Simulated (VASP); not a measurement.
# TaO2 (P4_2/mnm) in VASP: notebook

TaO2 is run at these levels: PBEsol; tasks: single point, relaxation of shape and atoms at fixed volume.

Everything below comes from runs of VASP 6.6.1. Logs are shortened: lines on timing, memory, paths and dates and some standing lists are left out, and cuts for length are marked.

## Step 1: The cell of the first run

Symmetry: P4_2/mnm, No. 136, tetragonal system. Conventional cell: a = 4.905 Å, b = 4.905 Å, c = 2.817 Å, α = 90.00°, β = 90.00°, γ = 90.00°. Ta (site symmetry mmm) has 6 O at 1.98 to 2.05 Å within 2.6 Å. O (site symmetry m2m) has 3 Ta at 1.98 to 2.05 Å within 2.6 Å.

## Step 2: Single point, PBEsol (11.30 Å³/atom)

INCAR

```
SYSTEM = TaO2
PREC = Accurate ; ENCUT = 700
EDIFF = 1E-6 ; ISMEAR = 0
SIGMA = 0.1 ; LREAL = .False.
LASPH = .True. ; NELM = 120
ALGO = Normal ; ISIF = 2
LWAVE = .False. ; LCHARG = .False.
GGA = PS ; NBANDS = 34
GGA_COMPAT = .False.
```

KPOINTS

```
regular mesh
0
Gamma
  8 8 12
  0 0 0
```

POSCAR

```
TaO2
1.0
    4.9051399317      0.0000000000      0.0000000000
    0.0000000000      4.9051399317      0.0000000000
    0.0000000000      0.0000000000      2.8171860142
Ta O
2 4
Direct
    0.0000000000      0.0000000000      0.5000000000
    0.5000000000      0.5000000000      0.0000000000
    0.7142229548      0.2857770452      0.5000000000
    0.2857770452      0.7142229548      0.5000000000
    0.2142229548      0.2142229548      0.0000000000
    0.7857770452      0.7857770452      0.0000000000
```

Potentials or basis: VASP PAW PBE potentials, release 64 (Ta_sv_GW, O).

Started as:

```sh
$ cat potpaw_PBE.64/Ta_sv_GW/POTCAR potpaw_PBE.64/O/POTCAR > POTCAR
$ mpirun -np 1 vasp_std > vasp.out
```

OUTCAR:

```text
SYSTEM = TaO2
   PREC = Accurate
   ENCUT = 700
   EDIFF = 1E-6
   ISMEAR = 0
   LREAL = .False.
   LASPH = .True.
   NELM = 120
   ISIF = 2
   GGA = PS

 ion  position               nearest neighbor table
   1  0.000  0.000  0.500-   3 1.98   4 1.98   5 2.05   6 2.05   5 2.05   6 2.05
   2  0.500  0.500  0.000-   5 1.98   6 1.98   3 2.05   4 2.05   3 2.05   4 2.05
   3  0.714  0.286  0.500-   1 1.98   2 2.05   2 2.05
   4  0.286  0.714  0.500-   1 1.98   2 2.05   2 2.05
   5  0.214  0.214  0.000-   2 1.98   1 2.05   1 2.05
   6  0.786  0.786  0.000-   2 1.98   1 2.05   1 2.05

  LATTYP: Found a simple tetragonal cell.
 ALAT       =     4.9051399317
 C/A-ratio  =     0.5743334652

  Lattice vectors:

 A1 = (   4.9051399317,   0.0000000000,   0.0000000000)
 A2 = (   0.0000000000,   4.9051399317,   0.0000000000)
 A3 = (   0.0000000000,   0.0000000000,   2.8171860142)

Analysis of symmetry for initial positions (statically):
=====================================================================
 Subroutine PRICEL returns:
 Original cell was already a primitive cell.

 Routine SETGRP: Setting up the symmetry group for a
 simple tetragonal supercell.

 Subroutine GETGRP returns: Found 16 space group operations
 (whereof  8 operations were pure point group operations)
 out of a pool of 16 trial point group operations.

The static configuration has the point symmetry D_2h.
 The point group associated with its full space group is D_4h.

Analysis of symmetry for dynamics (positions and initial velocities):
=====================================================================
 Subroutine PRICEL returns:
 Original cell was already a primitive cell.

 Routine SETGRP: Setting up the symmetry group for a
 simple tetragonal supercell.

 Subroutine GETGRP returns: Found 16 space group operations
 (whereof  8 operations were pure point group operations)
 out of a pool of 16 trial point group operations.

The dynamic configuration has the point symmetry D_2h.
 The point group associated with its full space group is D_4h.

 Subroutine INISYM returns: Found 16 space group operations
 (whereof  8 operations are pure point group operations),
 and found     1 'primitive' translations

----------------------------------------------------------------------------------------

                                     Primitive cell

  volume of cell :      67.7826

  direct lattice vectors                    reciprocal lattice vectors
     4.905139932  0.000000000  0.000000000     0.203867782  0.000000000  0.000000000
     0.000000000  4.905139932  0.000000000     0.000000000  0.203867782  0.000000000
     0.000000000  0.000000000  2.817186014     0.000000000  0.000000000  0.354964136

  length of vectors
     4.905139932  4.905139932  2.817186014     0.203867782  0.203867782  0.354964136

  position of ions in fractional coordinates (direct lattice)
     0.000000000  0.000000000  0.500000000
     0.500000000  0.500000000  0.000000000
     0.714222955  0.285777045  0.500000000
     0.285777045  0.714222955  0.500000000
     0.214222955  0.214222955  0.000000000
     0.785777045  0.785777045  0.000000000

  ion indices of the primitive-cell ions
   primitive index   ion index
                 1           1
                 2           2
                 3           3
                 4           4
                 5           5
                 6           6

----------------------------------------------------------------------------------------

 KPOINTS: regular mesh

Automatic generation of k-mesh.
 Grid dimensions read from file:
 generate k-points for:    8    8   12

 Generating k-lattice:

  Cartesian coordinates                     Fractional coordinates (reciprocal lattice)
     0.025483473  0.000000000  0.000000000     0.125000000  0.000000000  0.000000000
     0.000000000  0.025483473  0.000000000     0.000000000  0.125000000  0.000000000
     0.000000000  0.000000000  0.029580345     0.000000000  0.000000000  0.083333333

  Length of vectors
     0.025483473  0.025483473  0.029580345

  Shift w.r.t. Gamma in fractional coordinates (k-lattice)
     0.000000000  0.000000000  0.000000000

 Subroutine IBZKPT returns following result:
 ===========================================

 Found    105 irreducible k-points:

 Following reciprocal coordinates:
            Coordinates               Weight
  0.000000  0.000000  0.000000      1.000000
  0.125000  0.000000  0.000000      4.000000
  0.250000  0.000000  0.000000      4.000000
  0.375000  0.000000  0.000000      4.000000
  0.500000  0.000000  0.000000      2.000000
  0.125000  0.125000  0.000000      4.000000
[... 16 lines left out ...]
  0.375000  0.125000  0.083333     16.000000
  0.500000  0.125000  0.083333      8.000000
 [... further k-points ...]
   k-points           NKPTS =    105   k-points in BZ     NKDIM =    105   number of bands    NBANDS=     34
   number of dos      NEDOS =    301   number of ions     NIONS =      6
   total plane-waves  NPLWV =  42336
   dimension x,y,z NGX =    42 NGY =   42 NGZ =   24
   dimension x,y,z NGXF=    84 NGYF=   84 NGZF=   48
   ions per type =               2   4
   NGX,Y,Z   is equivalent  to a cutoff of  14.23, 14.23, 14.16 a.u.
   NGXF,Y,Z  is equivalent  to a cutoff of  28.47, 28.47, 28.33 a.u.
 SYSTEM =  TaO2
   PREC   = accura    normal or accurate (medium, high low for compatibility)
   ISTART =      0    job   : 0-new  1-cont  2-samecut
   ICHARG =      2    charge: 1-file 2-atom 10-const
   ISPIN  =      1    spin polarized calculation?
   LNONCOLLINEAR =      F non collinear calculations
   LSORBIT =      F    spin-orbit coupling
   LASPH  =      T    aspherical Exc in radial PAW
   ENCUT  =  700.0 eV  51.45 Ry    7.17 a.u.  10.58 10.58  6.08*2*pi/ulx,y,z
   NELM   =    120;   NELMIN=  2; NELMDL= -5     # of ELM steps
   EDIFF  = 0.1E-05   stopping-criterion for ELM
   LREAL  =      F    real-space projection
   EDIFFG = 0.1E-04   stopping-criterion for IOM
   NSW    =      0    number of steps for IOM
   IBRION =     -1    ionic relax: 0-MD 1-quasi-New 2-CG
   NFREE  =      0    steps in history (QN), initial steepest desc. (CG)
   ISIF   =      2    stress and relaxation
   ISYM   =      2    0-nonsym 1-usesym 2-fastsym
   POTIM  = 0.5000    time-step for ionic-motion
   TEBEG  =    0.0;   TEEND  =   0.0 temperature during run
   PSTRESS=    0.0 pullay stress
   NELECT =      50.0000    total number of electrons
   NUPDOWN=      -1.0000    fix difference up-down
   EMIN   =  10.00;   EMAX   =-10.00  energy-range for DOS
   EFERMI =   0.00;   METHOD = LEGACY
   ISMEAR =     0;   SIGMA  =   0.10  broadening in eV -4-tet -1-fermi 0-gaus
   EFERMI_NEDOS =   21; number of points for ismear=-14 and -15
   IALGO  =     38    algorithm
   IMIX   =      4    mixing-type and parameters
     AMIX     =   0.40;   BMIX     =  1.00
     AMIX_MAG =   1.60;   BMIX_MAG =  1.00
  volume/ion in A,a.u.               =      11.30        76.24
  Fermi-wavevector in a.u.,A,eV,Ry     =   1.479195  2.795273 29.769785  2.188017
  Thomas-Fermi vector in A             =   2.593383
   LORBIT       =      0    0 simple, 1 ext, 2 COOP (PROOUT), +10 PAW based schemes
   GGA     = PS    functional components
   LHFCALC =     F    Hartree Fock is set to
   AEXX    =    0.0000 exact exchange contribution
   IVDW    =     0    specifies the selected vdW correction
   LEPSILON=     F    determine dielectric tensor
   LRPA    =     F    only Hartree local field effects (RPA)
 non-spin polarized calculation
 Gauss-broadening in eV      SIGMA  =   0.10
  energy-cutoff  :      700.00
  volume of cell :       67.78
 maximum number of plane-waves:      2892
   NGX = 21   NGY = 21   NGZ = 13

 number of electron      50.0000026 magnetization

 Free energy of the ion-electron system (eV)
  ---------------------------------------------------
  ext. energy  EPLUGINS =         0.00000000
  ---------------------------------------------------
  free energy    TOTEN  =       -66.84167422 eV

  energy without entropy =      -66.82552500  energy(sigma->0) =      -66.83359961

 E-fermi :   8.5901     XC(G=0): -12.1167

 val. band max:        8.5895165840   @ k =   0.5000   0.2500   0.4167
 cond. band min:       8.5972216714   @ k =   0.2500   0.1250   0.4167
 fundamental gap:      0.0077050874
 Fermi energy:         8.5900652800

 k-point     1 :       0.0000    0.0000    0.0000
  band No.  band energies     occupation
      1     -60.9756      2.00000
      2     -60.9690      2.00000
      3     -27.8008      2.00000
      4     -27.8008      2.00000
      5     -27.4801      2.00000
      6     -27.4801      2.00000
[... 26 lines left out ...]
     33      15.1740      0.00000
     34      15.1753      0.00000

 k-point     2 :       0.1250    0.0000    0.0000
  band No.  band energies     occupation
      1     -60.9755      2.00000
      2     -60.9693      2.00000
      3     -27.7955      2.00000
      4     -27.7952      2.00000
      5     -27.4867      2.00000
      6     -27.4863      2.00000
[... 26 lines left out ...]
     33      15.0566      0.00000
     34      15.0730      0.00000

 k-point     3 :       0.2500    0.0000    0.0000
  band No.  band energies     occupation
      1     -60.9747      2.00000
      2     -60.9699      2.00000
      3     -27.7817      2.00000
      4     -27.7808      2.00000
      5     -27.5033      2.00000
      6     -27.5022      2.00000
[... 26 lines left out ...]
     33      14.7604      0.00000
     34      14.8072      0.00000
[... 704 lines left out ...]
 k-point    23 :       0.3750    0.1250    0.0833
  band No.  band energies     occupation
      1     -60.9691      2.00000
      2     -60.9668      2.00000
      3     -27.7753      2.00000
      4     -27.7515      2.00000
      5     -27.5136      2.00000
      6     -27.4875      2.00000
[... 26 lines left out ...]
     33      14.1043      0.00000
     34      14.6094      0.00000

 k-point    24 :       0.5000    0.1250    0.0833
  band No.  band energies     occupation
      1     -60.9680      2.00000
      2     -60.9680      2.00000
      3     -27.7599      2.00000
      4     -27.7599      2.00000
      5     -27.5048      2.00000
      6     -27.5048      2.00000
[... 26 lines left out ...]
     33      14.2579      0.00000
     34      14.2579      0.00000

 [... further k-points ...]

------------------------ aborting loop because EDIFF is reached ----------------------------------------

  FORCE on cell =-STRESS in cart. coord.  units (eV):
  Direction    XX          YY          ZZ          XY          YZ          ZX
  --------------------------------------------------------------------------------------
  -------------------------------------------------------------------------------------
  Total        3.7596941      3.7596941      3.7828027     -0.0000000      0.0000000      0.0000000
  in kB       88.8678699     88.8678699     89.4140878     -0.0000000      0.0000000      0.0000000
  external PRESSURE =      89.0499425 kB  Pullay stress =       0.0000000 kB

 VOLUME and BASIS-vectors are now :
 -----------------------------------------------------------------------------
  energy-cutoff  :      700.00
  volume of cell :       67.78
      direct lattice vectors                 reciprocal lattice vectors
     4.905139932  0.000000000  0.000000000     0.203867782  0.000000000  0.000000000
     0.000000000  4.905139932  0.000000000     0.000000000  0.203867782  0.000000000
     0.000000000  0.000000000  2.817186014     0.000000000  0.000000000  0.354964136

 POSITION                                       TOTAL-FORCE (eV/Angst)
 -----------------------------------------------------------------------------------
      0.00000      0.00000      1.40859         0.000000     -0.000000      0.000000
      2.45257      2.45257      0.00000         0.000000     -0.000000      0.000000
      3.50336      1.40178      1.40859         0.003704     -0.003704      0.000000
      1.40178      3.50336      1.40859        -0.003704      0.003704      0.000000
      1.05079      1.05079      0.00000         0.003704      0.003704      0.000000
      3.85435      3.85435      0.00000        -0.003704     -0.003704      0.000000
 -----------------------------------------------------------------------------------
    total drift:                               -0.000000      0.000000      0.000000

  FREE ENERGIE OF THE ION-ELECTRON SYSTEM (eV)
  ---------------------------------------------------
  free  energy   TOTEN  =       -66.8416742190 eV

  energy  without entropy=      -66.8255249952  energy(sigma->0) =      -66.83359961
```

Wall time 8 min (1 thread of Intel Xeon 6975P-C (Granite Rapids), shared host); peak memory 0.42 GiB.

What came out:

* Free energy: -66.8417 eV
* Pressure: 8.9 GPa
* Largest force: 0.005 eV/Å
* Band gap on the k mesh: zero (bands 25 and 26 overlap by 2.90 eV)

Forces on the atoms (eV/Å):
```
Ta   0.000  0.000  0.000
Ta   0.000  0.000  0.000
O    0.004 -0.004  0.000
O   -0.004  0.004  0.000
O    0.004  0.004  0.000
O   -0.004 -0.004  0.000
```

Levels at points of the mesh, in eV from the Fermi level:
```tsv
k point	band 23	band 24	band 25	band 26	band 27	band 28
(0.00, 0.00, 0.00)	-3.81	-3.32	-1.87	-1.45	0.46	1.87
(0.50, 0.00, 0.00)	-4.08	-4.08	-0.82	-0.82	2.40	2.40
(0.50, 0.50, 0.00)	-4.15	-4.15	-1.70	-1.70	1.93	1.93
(0.00, 0.00, 0.50)	-4.59	-4.59	1.20	1.20	1.68	1.68
(0.50, 0.00, 0.50)	-4.45	-4.45	-0.60	-0.60	2.32	2.32
(0.50, 0.50, 0.50)	-4.01	-4.01	0.69	0.69	1.13	1.13
```

Caveat: the cell stands under pressure; the PAW data sets were made with another functional, which shifts forces and pressure a little; spin-orbit coupling is left out, which moves the levels of the heavy elements.

## Step 3: Single point, PBEsol, collinear spin

This run uses another cell than the first one, of 12.02 Å³/atom.

INCAR

```
SYSTEM = TaO2
ALGO     = Normal         ! electronic algorithm
EDIFF    = 1E-6           ! SCF threshold, eV
ENCUT    = 520            ! plane-wave cutoff, eV
GGA      = PS             ! functional
ISIF     = 2              ! what is computed and relaxed
ISMEAR   = 0              ! smearing method
ISPIN    = 2              ! spin polarisation
LASPH    = .TRUE.         ! aspherical terms in the spheres
LCHARG   = .FALSE.        ! write CHGCAR
LMAXMIX  = 4              ! l up to which the mixer works
LORBIT   = 11             ! projections on sites
LREAL    = .FALSE.        ! projectors in reciprocal space
LWAVE    = .FALSE.        ! write WAVECAR
MAGMOM   = 1 1 0 0 0 0    ! initial moments
NBANDS   = 36             ! bands
NELM     = 150            ! most SCF steps
PREC     = Accurate       ! precision mode
SIGMA    = 0.1            ! smearing width, eV
```

KPOINTS

```
k-points
0
G
  4 4 6
  0 0 0
```

POSCAR

```
TaO2
1.0
    5.0071460000      0.0000000000      0.0000000000
    0.0000000000      5.0071460000      0.0000000000
    0.0000000000      0.0000000000      2.8761010000
Ta O
2 4
Direct
    0.0000000000      0.0000000000      0.5000000000
    0.5000000000      0.5000000000      0.0000000000
    0.7147240000      0.2852760000      0.5000000000
    0.2852760000      0.7147240000      0.5000000000
    0.2147240000      0.2147240000      0.0000000000
    0.7852760000      0.7852760000      0.0000000000
```

Potentials or basis: VASP PAW PBE potentials, release 64 (Ta_pv, O).

Started as:

```sh
$ cat potpaw_PBE.64/Ta_pv/POTCAR potpaw_PBE.64/O/POTCAR > POTCAR
$ mpirun -np 1 vasp_std > vasp.out
```

Wall time 62 s (1 thread of Intel Xeon 6975P-C (Granite Rapids), shared host); peak memory 0.26 GiB.

The run converged. Its results:

| Item | Value |
| --- | --- |
| Free energy | -61.6511 eV |
| Pressure | -7.2 GPa |
| Largest force | 0.067 eV/Å |
| Band gap on the k mesh | zero (filled and empty bands overlap) |
| Net moment | 0.00 μB per cell |
| Valence electrons inside the program's atomic spheres | Ta 8.79; O 5.05 |

Forces on the atoms (eV/Å):
```
Ta   0.000  0.000  0.000
Ta   0.000  0.000  0.000
O   -0.047  0.047  0.000
O    0.047 -0.047  0.000
O   -0.047 -0.047  0.000
O    0.047  0.047  0.000
```

Levels at points of the mesh, in eV from the Fermi level:
Spin up:
```
           k point  band 21  band 22  band 23  band 24  band 25  band 26
(0.00, 0.00, 0.00)    -3.55    -3.04    -1.69    -1.31     0.44     1.74
(0.50, 0.00, 0.00)    -3.76    -3.76    -0.75    -0.75     2.23     2.23
(0.50, 0.50, 0.00)    -3.89    -3.89    -1.54    -1.54     1.80     1.80
(0.00, 0.00, 0.50)    -4.29    -4.29     1.15     1.15     1.59     1.59
(0.50, 0.00, 0.50)    -4.11    -4.11    -0.50    -0.50     2.17     2.17
(0.50, 0.50, 0.50)    -3.72    -3.72     0.68     0.68     1.12     1.12
```
Spin down:
| k point | band 19 | band 20 | band 21 | band 22 | band 23 | band 24 | band 25 | band 26 | band 27 | band 28 |
| --- | --- | --- | --- | --- | --- | --- | --- | --- | --- | --- |
| (0.00, 0.00, 0.00) | -3.83 | -3.83 | -3.55 | -3.04 | -1.69 | -1.31 | 0.44 | 1.74 | 1.74 | 2.81 |
| (0.50, 0.00, 0.00) | -4.27 | -4.27 | -3.76 | -3.76 | -0.75 | -0.75 | 2.23 | 2.23 | 2.53 | 2.53 |
| (0.50, 0.50, 0.00) | -4.59 | -4.59 | -3.89 | -3.89 | -1.54 | -1.54 | 1.80 | 1.80 | 2.63 | 2.63 |
| (0.00, 0.00, 0.50) | -5.26 | -5.26 | -4.29 | -4.29 | 1.15 | 1.15 | 1.59 | 1.59 | 4.23 | 4.23 |
| (0.50, 0.00, 0.50) | -4.93 | -4.93 | -4.11 | -4.11 | -0.50 | -0.50 | 2.17 | 2.17 | 4.22 | 4.22 |
| (0.50, 0.50, 0.50) | -4.48 | -4.48 | -3.72 | -3.72 | 0.68 | 0.68 | 1.12 | 1.12 | 4.23 | 4.23 |

Caveat: the k points lie up to 0.36 Å⁻¹ apart, too coarse for converged energies and pressures of a metal; the PAW data sets were made with another functional, which shifts forces and pressure a little; spin-orbit coupling is left out, which moves the levels of the heavy elements.

(Continued in part 2 of 2.)

The gap in the log of VASP goes by the Fermi energy; the results here count the filled bands.